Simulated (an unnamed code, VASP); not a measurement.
## One calculation of BePd, two programs

```
Be Pd
1.0
     2.81300    0.00000    0.00000
     0.00000    2.81300    0.00000
     0.00000    0.00000    2.81300
Be Pd
1 1
Direct
  0.00000 0.00000 0.00000
  0.50000 0.50000 0.50000
```

Alike in both runs: task single point; functional PBE; k mesh 6 × 6 × 6; occupations fermi-dirac, width 0.08 eV; no spin polarisation.

|  | VASP | unnamed code |
| --- | --- | --- |
| version | VASP 6.6.1 | unnamed code |
| potentials or method | VASP PAW PBE potentials, release 64 (Be, Pd), cutoff 520 eV | all-electron LAPW, scalar-relativistic |

```tsv
	VASP	unnamed code	unnamed code less VASP
pressure (GPa)	3.2	3.2	-0.02
```

The unnamed code ran all-electron here, so the differences hold the error of VASP's frozen core and of both bases.

Caveats: the k mesh is coarse (spacing up to 0.37 Å⁻¹), so the values aren't converged.
